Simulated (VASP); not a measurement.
# LaTe (Fm-3m) in VASP: settings compared

One crystal, LaTe, is run at these levels: RPBE, rev-vdW-DF2+U, AM05+D4, vdW-DF, PBE; tasks: single point, relaxation of the atoms, relaxation of cell and atoms.

All numbers are computed with VASP 6.6.1; they aren't measurements. Logs are shortened: lines on timing, memory, paths and dates and some standing lists are left out, and cuts for length are marked.

### 1 Starting point

Symmetry: Fm-3m, No. 225, cubic system. Conventional cell: a = 6.436 Å, b = 6.436 Å, c = 6.436 Å, α = 90.00°, β = 90.00°, γ = 90.00°. Around La (site symmetry m-3m) lie 6 Te at 3.22 Å. Te (site symmetry m-3m) is surrounded by 6 La at 3.22 Å.

### 2 Single point, RPBE

run.py

```python
from ase.calculators.vasp import Vasp
from ase.dft.bandgap import bandgap
from ase.io import read

atoms = read('POSCAR')
calc = Vasp(
    directory='calc',
    xc='rpbe',
    pp='PBE',
    setups='minimal',
    prec='Accurate',
    encut=500,
    ediff=1e-06,
    ismear=0,
    sigma=0.02,
    lreal=False,
    lasph=True,
    nelm=100,
    algo='Fast',
    isif=2,
    lwave=False,
    lcharg=False,
    kpts=[7, 7, 7],
    gamma=True,
)
atoms.calc = calc

print('energy (eV):', atoms.get_potential_energy())
print('free energy (eV):', atoms.get_potential_energy(force_consistent=True))
print('forces (eV/A):')
print(atoms.get_forces())
print('stress (eV/A^3, Voigt):', atoms.get_stress())
print('Fermi level (eV):', calc.get_fermi_level())
gap, top, bottom = bandgap(calc)
print('band gap (eV):', gap, 'from (spin, k, band)', top, 'to', bottom)
```

POSCAR

```
LaTe
1.0
    0.0000000000      3.2180000000      3.2180000000
    3.2180000000      0.0000000000      3.2180000000
    3.2180000000      3.2180000000      0.0000000000
La Te
1 1
Direct
    0.0000000000      0.0000000000      0.0000000000
    0.5000000000      0.5000000000      0.5000000000
```

Potentials or basis: VASP PAW PBE potentials, release 64 (La, Te).

Command:

```
$ python run.py
```

Standard output:

```text
energy (eV): -10.46048773
free energy (eV): -10.46091443
forces (eV/A):
[[ 0.  0. -0.]
 [ 0. -0.  0.]]
stress (eV/A^3, Voigt): [-0.01712737 -0.01712737 -0.01712737  0.         -0.         -0.        ]
Fermi level (eV): 8.57620049
band gap (eV): 0.0 from (spin, k, band) (None, None, None) to (None, None, None)
```

OUTCAR:

```text
ENCUT = 500.000000
   EDIFF = 1.00e-06
   GGA = RP
   PREC = Accurate
   ISIF = 2
   ISMEAR = 0
   NELM = 100
   LASPH = .TRUE.
   LREAL = .FALSE.

 ion  position               nearest neighbor table
   1  0.000  0.000  0.000-   2 3.22   2 3.22   2 3.22   2 3.22   2 3.22   2 3.22
   2  0.500  0.500  0.500-   1 3.22   1 3.22   1 3.22   1 3.22   1 3.22   1 3.22

  LATTYP: Found a face centered cubic cell.
 ALAT       =     6.4360000000

  Lattice vectors:

 A1 = (   0.0000000000,   3.2180000000,   3.2180000000)
 A2 = (   3.2180000000,   0.0000000000,   3.2180000000)
 A3 = (   3.2180000000,   3.2180000000,   0.0000000000)

Analysis of symmetry for initial positions (statically):
=====================================================================
 Subroutine PRICEL returns:
 Original cell was already a primitive cell.

 Routine SETGRP: Setting up the symmetry group for a
 face centered cubic supercell.

 Subroutine GETGRP returns: Found 48 space group operations
 (whereof 48 operations were pure point group operations)
 out of a pool of 48 trial point group operations.

The static configuration has the point symmetry O_h .

Analysis of symmetry for dynamics (positions and initial velocities):
=====================================================================
 Subroutine PRICEL returns:
 Original cell was already a primitive cell.

 Routine SETGRP: Setting up the symmetry group for a
 face centered cubic supercell.

 Subroutine GETGRP returns: Found 48 space group operations
 (whereof 48 operations were pure point group operations)
 out of a pool of 48 trial point group operations.

The dynamic configuration has the point symmetry O_h .

 Subroutine INISYM returns: Found 48 space group operations
 (whereof 48 operations are pure point group operations),
 and found     1 'primitive' translations

----------------------------------------------------------------------------------------

                                     Primitive cell

  volume of cell :      66.6482

  direct lattice vectors                    reciprocal lattice vectors
     0.000000000  3.218000000  3.218000000    -0.155376010  0.155376010  0.155376010
     3.218000000  0.000000000  3.218000000     0.155376010 -0.155376010  0.155376010
     3.218000000  3.218000000  0.000000000     0.155376010  0.155376010 -0.155376010

  length of vectors
     4.550939244  4.550939244  4.550939244     0.269119144  0.269119144  0.269119144

  position of ions in fractional coordinates (direct lattice)
     0.000000000  0.000000000  0.000000000
     0.500000000  0.500000000  0.500000000

  ion indices of the primitive-cell ions
   primitive index   ion index
                 1           1
                 2           2

----------------------------------------------------------------------------------------

 KPOINTS: KPOINTS created by Atomic Simulation Env

Automatic generation of k-mesh.
 Grid dimensions read from file:
 generate k-points for:    7    7    7

 Generating k-lattice:

  Cartesian coordinates                     Fractional coordinates (reciprocal lattice)
    -0.022196573  0.022196573  0.022196573     0.142857143  0.000000000  0.000000000
     0.022196573 -0.022196573  0.022196573     0.000000000  0.142857143  0.000000000
     0.022196573  0.022196573 -0.022196573     0.000000000  0.000000000  0.142857143

  Length of vectors
     0.038445592  0.038445592  0.038445592

  Shift w.r.t. Gamma in fractional coordinates (k-lattice)
     0.000000000  0.000000000  0.000000000

 Subroutine IBZKPT returns following result:
 ===========================================

 Found     20 irreducible k-points:

 Following reciprocal coordinates:
            Coordinates               Weight
  0.000000  0.000000  0.000000      1.000000
  0.142857  0.000000  0.000000      8.000000
  0.285714  0.000000  0.000000      8.000000
  0.428571  0.000000  0.000000      8.000000
  0.142857  0.142857  0.000000      6.000000
  0.285714  0.142857  0.000000     24.000000
[... 12 lines left out ...]
 -0.428571  0.428571  0.142857     24.000000
 -0.285714  0.428571  0.142857     24.000000
   k-points           NKPTS =     20   k-points in BZ     NKDIM =     20   number of bands    NBANDS=     12
   number of dos      NEDOS =    301   number of ions     NIONS =      2
   total plane-waves  NPLWV =  46656
   dimension x,y,z NGX =    36 NGY =   36 NGZ =   36
   dimension x,y,z NGXF=    72 NGYF=   72 NGZF=   72
   ions per type =               1   1
   NGX,Y,Z   is equivalent  to a cutoff of  13.15, 13.15, 13.15 a.u.
   NGXF,Y,Z  is equivalent  to a cutoff of  26.30, 26.30, 26.30 a.u.
 SYSTEM =  unknown system
   PREC   = accura    normal or accurate (medium, high low for compatibility)
   ISTART =      0    job   : 0-new  1-cont  2-samecut
   ICHARG =      2    charge: 1-file 2-atom 10-const
   ISPIN  =      1    spin polarized calculation?
   LNONCOLLINEAR =      F non collinear calculations
   LSORBIT =      F    spin-orbit coupling
   LASPH  =      T    aspherical Exc in radial PAW
   ENCUT  =  500.0 eV  36.75 Ry    6.06 a.u.   8.30  8.30  8.30*2*pi/ulx,y,z
   NELM   =    100;   NELMIN=  2; NELMDL= -5     # of ELM steps
   EDIFF  = 0.1E-05   stopping-criterion for ELM
   LREAL  =      F    real-space projection
   EDIFFG = 0.1E-04   stopping-criterion for IOM
   NSW    =      0    number of steps for IOM
   IBRION =     -1    ionic relax: 0-MD 1-quasi-New 2-CG
   NFREE  =      0    steps in history (QN), initial steepest desc. (CG)
   ISIF   =      2    stress and relaxation
   ISYM   =      2    0-nonsym 1-usesym 2-fastsym
   POTIM  = 0.5000    time-step for ionic-motion
   TEBEG  =    0.0;   TEEND  =   0.0 temperature during run
   PSTRESS=    0.0 pullay stress
   NELECT =      17.0000    total number of electrons
   NUPDOWN=      -1.0000    fix difference up-down
   EMIN   =  10.00;   EMAX   =-10.00  energy-range for DOS
   EFERMI =   0.00;   METHOD = LEGACY
   ISMEAR =     0;   SIGMA  =   0.02  broadening in eV -4-tet -1-fermi 0-gaus
   EFERMI_NEDOS =   21; number of points for ismear=-14 and -15
   IALGO  =     68    algorithm
   IMIX   =      4    mixing-type and parameters
     AMIX     =   0.40;   BMIX     =  1.00
     AMIX_MAG =   1.60;   BMIX_MAG =  1.00
  volume/ion in A,a.u.               =      33.32       224.88
  Fermi-wavevector in a.u.,A,eV,Ry     =   1.038234  1.961977 14.666116  1.077929
  Thomas-Fermi vector in A             =   2.172708
   LORBIT       =      0    0 simple, 1 ext, 2 COOP (PROOUT), +10 PAW based schemes
   GGA     = RP    functional components
   LHFCALC =     F    Hartree Fock is set to
   AEXX    =    0.0000 exact exchange contribution
   IVDW    =     0    specifies the selected vdW correction
   LEPSILON=     F    determine dielectric tensor
   LRPA    =     F    only Hartree local field effects (RPA)
 non-spin polarized calculation
 RMM-DIIS sequential band-by-band and
 Gauss-broadening in eV      SIGMA  =   0.02
  energy-cutoff  :      500.00
  volume of cell :       66.65
 maximum number of plane-waves:      1716
 NGX is ok and might be reduce to    36
   NGX = 17   NGY = 17   NGZ = 17

 number of electron      16.9999999 magnetization

 Free energy of the ion-electron system (eV)
  ---------------------------------------------------
  ext. energy  EPLUGINS =         0.00000000
  ---------------------------------------------------
  free energy    TOTEN  =       -10.46091443 eV

  energy without entropy =      -10.46006103  energy(sigma->0) =      -10.46048773

 E-fermi :   8.5762     XC(G=0):  -9.4584

 val. band max:        8.5137092113   @ k =   0.1429   0.0000   0.0000
 cond. band min:       8.5790936314   @ k =   0.4286   0.1429   0.0000
 fundamental gap:      0.0653844201
 Fermi energy:         8.5762004854

 k-point     1 :       0.0000    0.0000    0.0000
  band No.  band energies     occupation
      1     -25.0365      2.00000
      2      -8.6946      2.00000
      3      -8.6946      2.00000
      4      -8.6946      2.00000
      5      -3.8468      2.00000
      6       6.1325      2.00000
      7       6.1325      2.00000
      8       6.1325      2.00000
      9       8.4795      2.00000
     10       8.4799      2.00000
     11       8.4806      2.00000
     12       9.4870      0.00000

 k-point     2 :       0.1429    0.0000    0.0000
  band No.  band energies     occupation
      1     -25.0324      2.00000
      2      -8.7930      2.00000
      3      -8.6971      2.00000
      4      -8.6971      2.00000
      5      -3.6468      2.00000
      6       5.3368      2.00000
      7       5.6850      2.00000
      8       5.6850      2.00000
      9       8.5137      1.99999
     10       8.7171      0.00000
     11       8.7171      0.00000
     12       9.5097      0.00000

 k-point     3 :       0.2857    0.0000    0.0000
  band No.  band energies     occupation
      1     -25.0230      2.00000
      2      -8.9955      2.00000
      3      -8.7029      2.00000
      4      -8.7029      2.00000
      5      -3.1917      2.00000
      6       4.1100      2.00000
      7       5.0078      2.00000
      8       5.0078      2.00000
      9       8.7215      0.00000
     10       9.2392      0.00000
     11       9.2392      0.00000
     12       9.7682      0.00000
[... 226 lines left out ...]
 k-point    19 :      -0.4286    0.4286    0.1429
  band No.  band energies     occupation
      1     -25.0080      2.00000
      2      -8.9664      2.00000
      3      -8.8348      2.00000
      4      -8.8134      2.00000
      5      -3.2912      2.00000
      6       4.5221      2.00000
      7       4.9729      2.00000
      8       5.2446      2.00000
      9       7.8915      2.00000
     10       9.5658      0.00000
     11       9.7090      0.00000
     12       9.7584      0.00000

 k-point    20 :      -0.2857    0.4286    0.1429
  band No.  band energies     occupation
      1     -25.0074      2.00000
      2      -8.9349      2.00000
      3      -8.9061      2.00000
      4      -8.7999      2.00000
      5      -3.1862      2.00000
      6       4.3294      2.00000
      7       4.8808      2.00000
      8       4.9582      2.00000
      9       8.6582      0.00000
     10       9.2309      0.00000
     11       9.7150      0.00000
     12       9.8758      0.00000

------------------------ aborting loop because EDIFF is reached ----------------------------------------

  FORCE on cell =-STRESS in cart. coord.  units (eV):
  Direction    XX          YY          ZZ          XY          YZ          ZX
  --------------------------------------------------------------------------------------
  -------------------------------------------------------------------------------------
  Total        1.1415069      1.1415069      1.1415069      0.0000000     -0.0000000      0.0000000
  in kB       27.4410681     27.4410681     27.4410681      0.0000000     -0.0000000      0.0000000
  external PRESSURE =      27.4410681 kB  Pullay stress =       0.0000000 kB

 VOLUME and BASIS-vectors are now :
 -----------------------------------------------------------------------------
  energy-cutoff  :      500.00
  volume of cell :       66.65
      direct lattice vectors                 reciprocal lattice vectors
     0.000000000  3.218000000  3.218000000    -0.155376010  0.155376010  0.155376010
     3.218000000  0.000000000  3.218000000     0.155376010 -0.155376010  0.155376010
     3.218000000  3.218000000  0.000000000     0.155376010  0.155376010 -0.155376010

 POSITION                                       TOTAL-FORCE (eV/Angst)
 -----------------------------------------------------------------------------------
      0.00000      0.00000      0.00000         0.000000      0.000000     -0.000000
      3.21800      3.21800      3.21800         0.000000     -0.000000      0.000000
 -----------------------------------------------------------------------------------
    total drift:                                0.000000      0.000000      0.000000

  FREE ENERGIE OF THE ION-ELECTRON SYSTEM (eV)
  ---------------------------------------------------
  free  energy   TOTEN  =       -10.4609144320 eV

  energy  without entropy=      -10.4600610310  energy(sigma->0) =      -10.46048773
```

INCAR:

```text
ENCUT = 500.000000
SIGMA = 0.020000
EDIFF = 1.00e-06
ALGO = Fast
GGA = RP
PREC = Accurate
ISIF = 2
ISMEAR = 0
NELM = 100
LASPH = .TRUE.
LCHARG = .FALSE.
LWAVE = .FALSE.
LREAL = .FALSE.
```

Wall time 2.7 min (1 thread of Intel Xeon Platinum 8375C at 2.90GHz (Ice Lake), shared host); peak memory 0.23 GiB.

Results:

- Free energy: -10.4609 eV
- Pressure: 2.7 GPa
- Band gap on the k mesh: none (metal or under the smearing width)

Caveat: the PAW data sets were made with another functional, which shifts forces and pressure a little.

### 3 Single point, rev-vdW-DF2+U

INCAR

```
SYSTEM = LaTe
PREC     = Accurate       ! precision mode
ENCUT    = 600            ! plane-wave cutoff, eV
EDIFF    = 1E-6           ! SCF threshold, eV
ISMEAR   = 0              ! smearing method
SIGMA    = 0.01           ! smearing width, eV
LREAL    = .False.        ! projectors in reciprocal space
LASPH    = .True.         ! aspherical terms in the spheres
NELM     = 80             ! most SCF steps
ALGO     = Normal         ! electronic algorithm
ISIF     = 2              ! what is computed and relaxed
LWAVE    = .False.        ! write WAVECAR
LCHARG   = .True.         ! write CHGCAR
LMAXMIX  = 6              ! l up to which the mixer works
LDAU     = .True.         ! DFT+U
LDAUTYPE = 2            
LDAUL    = 3 -1           ! shell
LDAUU    = 7 0            ! U, eV
LDAUJ    = 1 0          
LDAUPRINT= 1            
GGA      = MK             ! functional
LUSE_VDW = .True.       
AGGAC    = 0.0          
PARAM1   = 0.1234       
PARAM2   = 0.711357     
ZAB_VDW  = -1.8867      
LELF     = .True.         ! ELF
LVHAR    = .True.
```

KPOINTS

```
Automatic mesh
0
Gamma
  7 7 7
  0 0 0
```

POSCAR is that of step 2.

Potentials or basis: VASP PAW PBE potentials, release 64 (La_GW, Te_GW).

Command:

```
$ cat potpaw_PBE.64/La_GW/POTCAR potpaw_PBE.64/Te_GW/POTCAR > POTCAR
$ mpirun -np 1 vasp_std > vasp.out
```

Wall time 2.5 min (1 thread of Intel Xeon Platinum 8375C at 2.90GHz (Ice Lake), shared host); peak memory 0.48 GiB.

Results (log left out):

| Quantity | Value |
| --- | --- |
| Free energy | -6.7241 eV |
| Pressure | 0.7 GPa |
| Band gap on the k mesh | none (metal or under the smearing width) |

Levels at points of the mesh, in eV from the Fermi level:
| k point | band 7 | band 8 | band 9 | band 10 | band 11 | band 12 |
| --- | --- | --- | --- | --- | --- | --- |
| (0.00, 0.00, 0.00) | -2.36 | -2.36 | -0.29 | -0.29 | -0.29 | 0.38 |

Eigenvalues of the final occupation matrices:
| site | spin | trace | eigenvalues |
| --- | --- | --- | --- |
| site 1 f | 1 | 0.02 | 0.00 0.00 0.00 0.00 0.01 0.01 0.01 |
| site 1 f | 2 | 0.02 | 0.00 0.00 0.00 0.00 0.01 0.01 0.01 |

Caveat: the PAW data sets were made with another functional, which shifts forces and pressure a little; U without spin polarisation on a metal has little footing; the U is typed as a test and isn't derived for this compound. Spin-orbit coupling is left out, which matters for the levels of La, Te.

(Part 1 of 2 ends here.)
